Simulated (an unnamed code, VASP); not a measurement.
# Cross-check of BaCeO3 between VASP and the unnamed code

One calculation is typed for both programs; each brings its own data sets and cutoff. How far apart do they land? The cell is taken from a series of runs on this material, whose earlier steps may have relaxed, scaled, displaced or heated it; both programs get it as it stands.

Calculated with the unnamed code; plane waves, with VASP 6.6.1 beside it; single point at LDA.

In doubt: a part-filled 4f shell, where there is one, can sit in one of many states, so energies may not be the lowest and differences between runs may mislead; derivatives with an open 4f shell can jump between states, which bears on forces and vibrations.

**1. Set-up**

It takes space group Pm-3m (No. 221, cubic). Conventional cell: a = 4.377 Å, b = 4.377 Å, c = 4.377 Å, α = 90.00°, β = 90.00°, γ = 90.00°. Nearest to O lie 2 Ce at 2.19 Å and 4 Ba at 3.10 Å. Nearest to Ce lie 6 O at 2.19 Å. Nearest to Ba lie 12 O at 3.10 Å. Farther neighbours and most contacts between anions are not listed.

**2. The unnamed code: single point, LDA**

The unnamed code runs on its default PAW (the set named soft_2) files.

A single point gives forces, pressure and levels at one fixed geometry, so differences don't come from the geometry; what else differs is listed under the comparison.

File input.yaml:

```yaml
crystal:
  lattice:
    - [8.754, 0.0, 0.0]
    - [0.0, 8.754, 0.0]
    - [0.0, 0.0, 8.754]
  atoms:
    - { symbol: O, position: [0.25, 0.25, 0.0] }
    - { symbol: Ce, position: [0.25, 0.25, 0.25], spin: 1.0 }
    - { symbol: Ce, position: [0.25, 0.25, 0.75], spin: 1.0 }
    - { symbol: Ce, position: [0.25, 0.75, 0.25], spin: 1.0 }
    - { symbol: Ce, position: [0.25, 0.75, 0.75], spin: 1.0 }
    - { symbol: Ce, position: [0.75, 0.25, 0.25], spin: 1.0 }
    - { symbol: Ce, position: [0.75, 0.25, 0.75], spin: 1.0 }
    - { symbol: Ce, position: [0.75, 0.75, 0.25], spin: 1.0 }
    - { symbol: Ce, position: [0.75, 0.75, 0.75], spin: 1.0 }
    - { symbol: Ba, position: [0.0, 0.0, 0.0] }
    - { symbol: Ba, position: [0.0, 0.0, 0.5] }
    - { symbol: Ba, position: [0.0, 0.5, 0.0] }
    - { symbol: Ba, position: [0.0, 0.5, 0.5] }
    - { symbol: Ba, position: [0.5, 0.0, 0.0] }
    - { symbol: Ba, position: [0.5, 0.0, 0.5] }
    - { symbol: Ba, position: [0.5, 0.5, 0.0] }
    - { symbol: Ba, position: [0.5, 0.5, 0.5] }
    - { symbol: O, position: [0.25, 0.25, 0.5] }
    - { symbol: O, position: [0.25, 0.75, 0.0] }
    - { symbol: O, position: [0.25, 0.75, 0.5] }
    - { symbol: O, position: [0.75, 0.25, 0.0] }
    - { symbol: O, position: [0.75, 0.25, 0.5] }
    - { symbol: O, position: [0.75, 0.75, 0.0] }
    - { symbol: O, position: [0.75, 0.75, 0.5] }
    - { symbol: O, position: [0.0, 0.25, 0.25] }
    - { symbol: O, position: [0.0, 0.25, 0.75] }
    - { symbol: O, position: [0.0, 0.75, 0.25] }
    - { symbol: O, position: [0.0, 0.75, 0.75] }
    - { symbol: O, position: [0.5, 0.25, 0.25] }
    - { symbol: O, position: [0.5, 0.25, 0.75] }
    - { symbol: O, position: [0.5, 0.75, 0.25] }
    - { symbol: O, position: [0.5, 0.75, 0.75] }
    - { symbol: O, position: [0.25, 0.0, 0.25] }
    - { symbol: O, position: [0.25, 0.0, 0.75] }
    - { symbol: O, position: [0.25, 0.5, 0.25] }
    - { symbol: O, position: [0.25, 0.5, 0.75] }
    - { symbol: O, position: [0.75, 0.0, 0.25] }
    - { symbol: O, position: [0.75, 0.0, 0.75] }
    - { symbol: O, position: [0.75, 0.5, 0.25] }
    - { symbol: O, position: [0.75, 0.5, 0.75] }
hamiltonian:
  xc: lda
  pseudopotentials: { kind: paw }
magnetization:
  spin_polarized: true
kpoints:
  mp_grid: { grid: [2, 2, 2] }
scf:
  occupations: { method: gaussian, width: 0.05 }
  n_extra_bands: 20
output:
  forces: true
  stress: true
  eigenvalues: true
```

The run is started by

```console
$ dft run input.yaml --threads 8 --pin off --max-ram 18432MiB --backend cpu --events-out ev --progress --plain --runs-dir out
```

Numbers of over 12 decimals in the logs are rounded to 6 here.

Output:

```text
Warning: the band count 180 (scf.n_extra_bands) hosts the net moment |M| = 8.0000 μB (N_el = 320) but caps the reachable moment at 2·n_bands − N_el = 40.0000 μB, below the 204 bands that the automatic rule leaves for it — a moment growing past the seed, or the majority channel's smearing tail, pins there with fewer empty majority states than that count leaves; raise or omit scf.n_extra_bands unless the cap is intended
scf.n_extra_bands = 20 over 160 filled bands (N_el = 320.0): the run solves 180 bands
Engine: dft, aarch64-unknown-linux-gnu
Pseudopotentials: kind: paw
Pseudopotential: O, paw, valence charge 6, recommended cutoff 420 eV (normal), O.paw
Pseudopotential: Ce, paw, valence charge 12, recommended cutoff 420 eV (normal), Ce.paw
Pseudopotential: Ba, paw, valence charge 10, recommended cutoff 420 eV (normal), Ba.paw
Functional definition: SPW92
  exchange = slater_x
  correlation = pw_c
Crystal: 40 atoms, lattice volume = 670.841 Å³
Basis set: ecut = 420 eV, 13133 PW (Γ)
Bands: 180, of which v1, the nominal top of the filled ones, is band 160 counted from 1 (159 counted from 0)
Symmetry: 384 space group operations
Space group: Pm-3m (ITA 221), of the structure as read, at distance tolerance 8.8e-5 Å
Magnetic group: BNS 221.92 (UNI 1594), of the structure as read, at distance tolerance 8.8e-5 Å
k-points: 4 of 8
Non-local potential: O, projectors of the file, l = 0: 2, l = 1: 2, l = 2: 1
Non-local potential: Ce, projectors of the file, l = 0: 3, l = 1: 2, l = 2: 2, l = 3: 3
Non-local potential: Ba, projectors of the file, l = 0: 3, l = 1: 2, l = 2: 2, l = 3: 2
PAW form: soft (Blöchl's): semilocal exchange-correlation on the pseudo side does not see the compensation charge
PAW frozen core: O, regenerated for the run's functional, and the local potential with it (the file was generated under x = pbe(κ = 0.804, μ = 0.219515), c = pbe(β = 0.066725))
PAW frozen core: Ce, regenerated for the run's functional, and the local potential with it (the file was generated under x = pbe(κ = 0.804, μ = 0.219515), c = pbe(β = 0.066725))
PAW frozen core: Ba, regenerated for the run's functional, and the local potential with it (the file was generated under x = pbe(κ = 0.804, μ = 0.219515), c = pbe(β = 0.066725))
PAW one-centre angular grid: O, 110 points (default); XC on 64 Gauss nodes
PAW one-centre angular grid: Ce, 590 points (default); XC on 64 Gauss nodes
PAW one-centre angular grid: Ba, 194 points (default); XC on 64 Gauss nodes
Initial density: superposition of atomic densities (chi_scale 0.1, normalization cell, long waves kept (reshape's long-wave potential 0.00 eV rms))
Starting moments: Σ|m| = 8 μB on 8 of 40 sites
Initial wavefunctions: pseudopotential atomic-orbital guess
Functional: x = slater, c = lda
SCF iter   1: F=—  HF=-110817.687727 eV  |F-HF|=—  |Δ(HF+E_count)|=         —  Δρ=7.66e-2 (↑7.66e-2 ↓6.61e-2)  dr2=5.22e1  dr2_m=3.96e0  M=0.000 μB ∫|m|=0.643 μB  β_m=0.30  ethr=3.10e-3  ⟨swp⟩=14.6  Hψ=9526  notcnv=0
Mixer restart at iter 1: flushing history
preconditioner: auto → Resta (q_TF=auto, 2.412 Å⁻¹)  ε∞=5.1  [insulator: Δε(μ)=1.467 eV  Ē_g=11.953 eV  σ=0.050 eV  W_gap=1.00  n_scr=170 (ndim 8)  ℏωp=24.3 eV  f_vac=0.001  D(μ)=0.00/eV (n_scr^D=0)  ε∞_Penn≈5.1]
spin=Collinear: Resta preconditioning applied to the charge; magnetization (m = ρ↑ − ρ↓) channel mixes plain (no charge-response kernel on spin).
SCF iter   2: F=—  HF=-110815.791924 eV  |F-HF|=—  |Δ(HF+E_count)|=    1.90e0  Δρ=4.69e-2 (↑4.69e-2 ↓4.45e-2)  dr2=1.70e1  dr2_m=1.92e0  M=0.000 μB ∫|m|=0.662 μB  β_m=0.50  ethr=3.10e-3  ⟨swp⟩=10.1  Hψ=6143  notcnv=0  defer=33
SCF iter   3: F=—  HF=-110806.506179 eV  |F-HF|=—  |Δ(HF+E_count)|=    9.29e0  Δρ=1.31e-2 (↑7.06e-3 ↓1.31e-2)  dr2=2.04e0  dr2_m=1.23e-1  M=0.000 μB ∫|m|=0.527 μB  β_m=0.69  ethr=3.10e-3  ⟨swp⟩=10.1  Hψ=5513  notcnv=0  defer=35
SCF iter   4: F=—  HF=-110809.885618 eV  |F-HF|=—  |Δ(HF+E_count)|=    3.38e0  Δρ=6.19e-3 (↑6.19e-3 ↓5.75e-3)  dr2=4.31e-1  dr2_m=1.91e-2  M=0.000 μB ∫|m|=0.173 μB  β_m=0.65  ethr=6.38e-4  ⟨swp⟩=13.0  Hψ=5778  notcnv=0  defer=29
SCF iter   5: F=—  HF=-110809.723375 eV  |F-HF|=—  |Δ(HF+E_count)|=   1.62e-1  Δρ=1.96e-3 (↑1.96e-3 ↓1.21e-3)  dr2=6.04e-2  dr2_m=1.83e-3  M=0.000 μB ∫|m|=0.055 μB  β_m=0.83  ethr=1.35e-4  ⟨swp⟩=5.5  Hψ=3407  notcnv=0  defer=27
SCF iter   6: F=—  HF=-110809.506903 eV  |F-HF|=—  |Δ(HF+E_count)|=   2.16e-1  Δρ=3.46e-3 (↑3.46e-3 ↓3.16e-3)  dr2=2.91e-1  dr2_m=2.06e-4  M=0.000 μB ∫|m|=0.052 μB  β_m=0.64  ethr=1.89e-5  ⟨swp⟩=4.2  Hψ=3459  notcnv=0  defer=22  recentre
SCF iter   7: F=—  HF=-110809.831155 eV  |F-HF|=—  |Δ(HF+E_count)|=   3.24e-1  Δρ=3.40e-4 (↑3.40e-4 ↓3.10e-4)  dr2=2.78e-3  dr2_m=1.92e-5  M=0.000 μB ∫|m|=0.007 μB  β_m=0.82  ethr=1.89e-5  ⟨swp⟩=3.9  Hψ=3177  notcnv=0  defer=22
[...]
atom  10  Ba     0.00000000    -0.00000000     0.00000000
  atom  11  Ba     0.00000000    -0.00000000    -0.00000000
  atom  12  Ba     0.00000000    -0.00000000    -0.00000000
  atom  13  Ba    -0.00000000    -0.00000000     0.00000000
  atom  14  Ba     0.00000000    -0.00000000     0.00000000
  atom  15  Ba    -0.00000000    -0.00000000    -0.00000000
  atom  16  Ba    -0.00000000    -0.00000000    -0.00000000
  atom  17  Ba     0.00000000    -0.00000000    -0.00000000
  atom  18  O     -0.00000000    -0.00000000    -0.00000000
  atom  19  O     -0.00000000     0.00000000    -0.00000000
  atom  20  O      0.00000000    -0.00000000     0.00000000
  atom  21  O     -0.00000000    -0.00000000    -0.00000000
  atom  22  O     -0.00000000    -0.00000000    -0.00000000
  atom  23  O     -0.00000000    -0.00000000    -0.00000000
  atom  24  O      0.00000000    -0.00000000    -0.00000000
  atom  25  O     -0.00000000     0.00000000     0.00000000
  atom  26  O     -0.00000000     0.00000000    -0.00000000
  atom  27  O     -0.00000000     0.00000000    -0.00000000
  atom  28  O     -0.00000000     0.00000000    -0.00000000
  atom  29  O      0.00000000     0.00000000     0.00000000
  atom  30  O      0.00000000     0.00000000     0.00000000
  atom  31  O      0.00000000     0.00000000     0.00000000
  atom  32  O      0.00000000     0.00000000    -0.00000000
  atom  33  O     -0.00000000    -0.00000000    -0.00000000
  atom  34  O     -0.00000000    -0.00000000    -0.00000000
  atom  35  O     -0.00000000    -0.00000000    -0.00000000
  atom  36  O     -0.00000000    -0.00000000    -0.00000000
  atom  37  O     -0.00000000    -0.00000000     0.00000000
  atom  38  O     -0.00000000    -0.00000000    -0.00000000
  atom  39  O     -0.00000000    -0.00000000    -0.00000000
  atom  40  O     -0.00000000     0.00000000    -0.00000000
  max |Σ_I F_I| component: 1.00e-23 eV/Å
--- Stress (GPa, compression-positive) ---
        0.083614      -0.000000       0.000000
        0.000000       0.083614      -0.000000
       -0.000000       0.000000       0.083614
  P = ⅓ Tr σ = 0.0836 GPa (0.836 kbar)
--- Band table (eV; the first three rows and the last of 8) ---
  k-point 0 ↑: bands = [... 156 lower, 9.3051, 9.4749, 9.4749, 9.4749, 11.8281, 11.8281, 11.8281, 11.8310, ... 16 higher]
  k-point 1 ↑: bands = [... 156 lower, 9.3784, 9.3784, 9.3784, 9.3784, 11.8658, 11.8658, 11.8718, 11.8718, ... 16 higher]
  k-point 2 ↑: bands = [... 156 lower, 9.3076, 9.3076, 9.3076, 9.3076, 11.8677, 11.8677, 11.8677, 11.8677, ... 16 higher]
  k-point 3 ↓: bands = [... 156 lower, 8.4227, 8.4227, 8.4227, 8.4227, 11.8646, 11.8646, 11.8646, 11.8646, ... 16 higher]
```

The job ended after 52 s (8 threads of Arm Neoverse N1, shared host; peak memory 4.3 GiB).

The run ends at a pressure of 0.08 GPa.

**3. VASP: single point, LDA**

The same cell, functional (in two slightly different forms), mesh and smearing now go to VASP, with its own data sets and cutoff.

Lines of VASP's logs that name or quote its potential files are left out.

File INCAR:

```
SYSTEM = BaCeO3
PREC = Accurate
ENCUT = 520
EDIFF = 1E-06
NELM = 150
ISMEAR = 0
SIGMA = 0.05
LREAL = Auto
ALGO = Fast
GGA = PW92
NBANDS = 192
ISPIN = 2
MAGMOM = 0 0 0 0 0 0 0 0 0 0 0 0 0 0 0 0 0 0 0 0 0 0 0 0 -0 -0 -0 -0 -0 -0 -0 -0 -0 -0 -0 -0 -0 -0 -0 -0
LASPH = .TRUE.
LMAXMIX = 6
AMIX = 0.2
BMIX = 1E-04
AMIX_MAG = 0.8
BMIX_MAG = 1E-04
LORBIT = 11
LWAVE = .FALSE.
LCHARG = .FALSE.
NCORE = 8
ISIF = 2
```

File POSCAR:

```
BaCeO3
1.0
    8.7540000000      0.0000000000      0.0000000000
    0.0000000000      8.7540000000      0.0000000000
    0.0000000000      0.0000000000      8.7540000000
O Ce Ba
24 8 8
Direct
    0.2500000000      0.2500000000      0.0000000000
    0.2500000000      0.2500000000      0.5000000000
    0.2500000000      0.7500000000      0.0000000000
    0.2500000000      0.7500000000      0.5000000000
    0.7500000000      0.2500000000      0.0000000000
    0.7500000000      0.2500000000      0.5000000000
    0.7500000000      0.7500000000      0.0000000000
    0.7500000000      0.7500000000      0.5000000000
    0.0000000000      0.2500000000      0.2500000000
    0.0000000000      0.2500000000      0.7500000000
    0.0000000000      0.7500000000      0.2500000000
    0.0000000000      0.7500000000      0.7500000000
    0.5000000000      0.2500000000      0.2500000000
    0.5000000000      0.2500000000      0.7500000000
    0.5000000000      0.7500000000      0.2500000000
    0.5000000000      0.7500000000      0.7500000000
    0.2500000000      0.0000000000      0.2500000000
    0.2500000000      0.0000000000      0.7500000000
    0.2500000000      0.5000000000      0.2500000000
    0.2500000000      0.5000000000      0.7500000000
    0.7500000000      0.0000000000      0.2500000000
    0.7500000000      0.0000000000      0.7500000000
    0.7500000000      0.5000000000      0.2500000000
    0.7500000000      0.5000000000      0.7500000000
    0.2500000000      0.2500000000      0.2500000000
    0.2500000000      0.2500000000      0.7500000000
    0.2500000000      0.7500000000      0.2500000000
    0.2500000000      0.7500000000      0.7500000000
    0.7500000000      0.2500000000      0.2500000000
    0.7500000000      0.2500000000      0.7500000000
    0.7500000000      0.7500000000      0.2500000000
    0.7500000000      0.7500000000      0.7500000000
    0.0000000000      0.0000000000      0.0000000000
    0.0000000000      0.0000000000      0.5000000000
    0.0000000000      0.5000000000      0.0000000000
    0.0000000000      0.5000000000      0.5000000000
    0.5000000000      0.0000000000      0.0000000000
    0.5000000000      0.0000000000      0.5000000000
    0.5000000000      0.5000000000      0.0000000000
    0.5000000000      0.5000000000      0.5000000000
```

File KPOINTS:

```
Automatic mesh
0
Gamma
2 2 2
0 0 0
```

PAW data sets: O, Ce and Ba_sv (LDA family, release 64).

The run is started by

```console
$ mpirun -np 8 vasp_std
```

Output:

```text
[banner, memory and clock lines left out]
running    8 mpi-ranks, on    1 nodes
[...]
|                                                                             |
|           W    W    AA    RRRRR   N    N  II  N    N   GGGG   !!!           |
|           W    W   A  A   R    R  NN   N  II  NN   N  G    G  !!!           |
|           W    W  A    A  R    R  N N  N  II  N N  N  G       !!!           |
|           W WW W  AAAAAA  RRRRR   N  N N  II  N  N N  G  GGG   !            |
|           WW  WW  A    A  R   R   N   NN  II  N   NN  G    G                |
|           W    W  A    A  R    R  N    N  II  N    N   GGGG   !!!           |
|                                                                             |
|     For optimal performance we recommend to set                             |
|       NCORE = 2 up to number-of-cores-per-socket                            |
|     NCORE specifies how many cores store one orbital (NPAR=cpu/NCORE).      |
|     This setting can greatly improve the performance of VASP for DFT.       |
[...]
num prob RMM:  63    -0.336255341321E+03   -0.26942E-05   -0.27152E-05  3054   0.705E-03    0.144E-01
 num prob RMM:  64    -0.336255343813E+03   -0.24922E-05   -0.24782E-05  3021   0.674E-03    0.946E-02
 num prob RMM:  65    -0.336255345871E+03   -0.20581E-05   -0.20821E-05  2899   0.619E-03    0.135E-01
 num prob WARNING in EDDRMM: call to ZHEGV failed, returncode =   6  3    153
WARNING in EDDRMM: call to ZHEGV failed, returncode =   6  3    156
RMM:  66    -0.336255347758E+03   -0.18869E-05   -0.18835E-05  2766   0.580E-03    0.995E-02
 num prob  num prob  num prob  num prob  num prob  num prob  num prob  num prob RMM:  67    -0.336255349399E+03   -0.16416E-05   -0.16317E-05  2783   0.539E-03    0.112E-01
 num prob  num prob  num prob WARNING in EDDRMM: call to ZHEGV failed, returncode =   6  3    160
RMM:  68    -0.336255350843E+03   -0.14441E-05   -0.14514E-05  2644   0.504E-03    0.100E-01
 num prob RMM:  69    -0.336255352060E+03   -0.12163E-05   -0.12271E-05  2472   0.463E-03    0.105E-01
 num prob  num prob RMM:  70    -0.336255353145E+03   -0.10852E-05   -0.10916E-05  2412   0.439E-03    0.981E-02
RMM:  71    -0.336255354020E+03   -0.87508E-06   -0.89194E-06  2476   0.413E-03
   1 F= -.33625535E+03 E0= -.33625535E+03  d E =-.781553E-11  mag=    -0.0000
```

OUTCAR, selected parts (step 3):

```text
  Total        2.5283199      2.5283199      2.5283199      0.0000000      0.0000000      0.0000000
  in kB        6.0384153      6.0384153      6.0384153      0.0000000      0.0000000      0.0000000
  external PRESSURE =       6.0384153 kB  Pullay stress =       0.0000000 kB

 POSITION                                       TOTAL-FORCE (eV/Angst)
 -----------------------------------------------------------------------------------
      2.18850      2.18850      0.00000         0.000000      0.000000      0.000000
      2.18850      2.18850      4.37700         0.000000      0.000000      0.000000
      2.18850      6.56550      0.00000        -0.000000      0.000000      0.000000
      2.18850      6.56550      4.37700         0.000000      0.000000      0.000000
      6.56550      2.18850      0.00000        -0.000000     -0.000000     -0.000000
      6.56550      2.18850      4.37700        -0.000000     -0.000000     -0.000000
      6.56550      6.56550      0.00000        -0.000000     -0.000000      0.000000
      6.56550      6.56550      4.37700        -0.000000      0.000000      0.000000
      0.00000      2.18850      2.18850         0.000000      0.000000      0.000000
      0.00000      2.18850      6.56550        -0.000000      0.000000      0.000000
      0.00000      6.56550      2.18850        -0.000000      0.000000      0.000000
      0.00000      6.56550      6.56550         0.000000     -0.000000     -0.000000
      4.37700      2.18850      2.18850         0.000000      0.000000      0.000000
      4.37700      2.18850      6.56550        -0.000000     -0.000000     -0.000000
[...]
-----------------------------------------------------------------------------------
    total drift:                                0.000000     -0.000000      0.000000

  FREE ENERGIE OF THE ION-ELECTRON SYSTEM (eV)
  ---------------------------------------------------
  free  energy   TOTEN  =      -336.2553540200 eV

  energy  without entropy=     -336.2553540200  energy(sigma->0) =     -336.25535402

 magnetization (x)
# of ion       s       p       d       f       tot
--------------------------------------------------
    1        0.000   0.000   0.000   0.000   0.000
    2        0.000   0.000   0.000   0.000   0.000
    3        0.000   0.000   0.000   0.000   0.000
    4        0.000   0.000   0.000   0.000   0.000
    5        0.000   0.000   0.000   0.000   0.000
    6        0.000   0.000   0.000   0.000   0.000
    7        0.000   0.000   0.000   0.000   0.000
    8        0.000   0.000   0.000   0.000   0.000
    9        0.000   0.000   0.000   0.000   0.000
   10        0.000   0.000   0.000   0.000   0.000
   11        0.000   0.000   0.000   0.000   0.000
   12        0.000   0.000   0.000   0.000   0.000
   13        0.000   0.000   0.000   0.000   0.000
[...]
--------------------------------------------------
tot         -0.000   0.000  -0.000  -0.000  -0.000

[... 1 further part left out ...]
```

This run allows spin, but its moments start at zero, where symmetry between the spins tends to hold them, although Ce can carry a moment. Without U or exact exchange, f electrons of an open shell come out too delocalised. Harder data sets than Ba_sv exist (the GW ones), and pressures, volumes and forces can shift noticeably with them.

**4. Side by side**

Known differences besides the potentials themselves: the cutoff is 420 eV in the unnamed code and 520 eV in VASP (PREC = Accurate, projectors in real space); VASP's log shows a relativistic correction to its local exchange, the unnamed code's none. Total energies have different zeros and are not compared.

Both answers:

```tsv
quantity	unnamed code	VASP	difference
pressure (GPa)	0.08	0.60	-0.52
pressure without the unnamed code's Pulay correction (GPa)	-0.56	0.60	-1.16
gap on the k mesh (eV)	2.353	2.255	+0.099
```

A gap on the mesh is an upper bound, since the band edges may lie between its points. VASP's last cycles still show a density residual of 1e-02, so its state may not be settled. The unnamed code's pressure holds a Pulay correction of 0.64 GPa; VASP's holds none.

**5. Other set-ups**

Further runs change the set-up of one program: the unnamed code's method, potentials or start, or VASP's data sets, cutoff or form of LDA. The table gives the unnamed code less VASP for each quantity, since a change that brings one quantity closer may part another.

```tsv
run	pressure (GPa)	gap on the k mesh (eV)	pressure without the unnamed code's Pulay correction (GPa)
as above	-0.52	0.099	-1.2
VASP with GGA = CA, the Perdew-Zunger form of LDA	-0.62	0.099	-1.3
```

**6. Outcome**

* difference in gap on the k mesh (single point, LDA): 0.099 eV
* difference in pressure (single point, LDA): -0.52 GPa

What this shows: The difference in gap on the k mesh is 0.099 eV (single point, LDA), beyond the 0.08 eV picked in this series as the mark of a large difference. For single point, LDA, no further run moves any of the tabulated differences by more than a quarter of its size. Such differences can come from data sets, numerical settings and the points named under the comparisons, not from the functional's error against experiment.

[Lines on the potential files, build, host, timing and source positions are cut from VASP's logs without a mark.]

[Logs are printed without paths, hosts, clocks, repeated set-up lines and the standing remarks that a program may print on its own settings, such as how far it seeks lower states.]

[Hosts, paths, dates, database ids (printed as entryN), source tags and the programs' standing remarks are cut or masked in the printed files.]
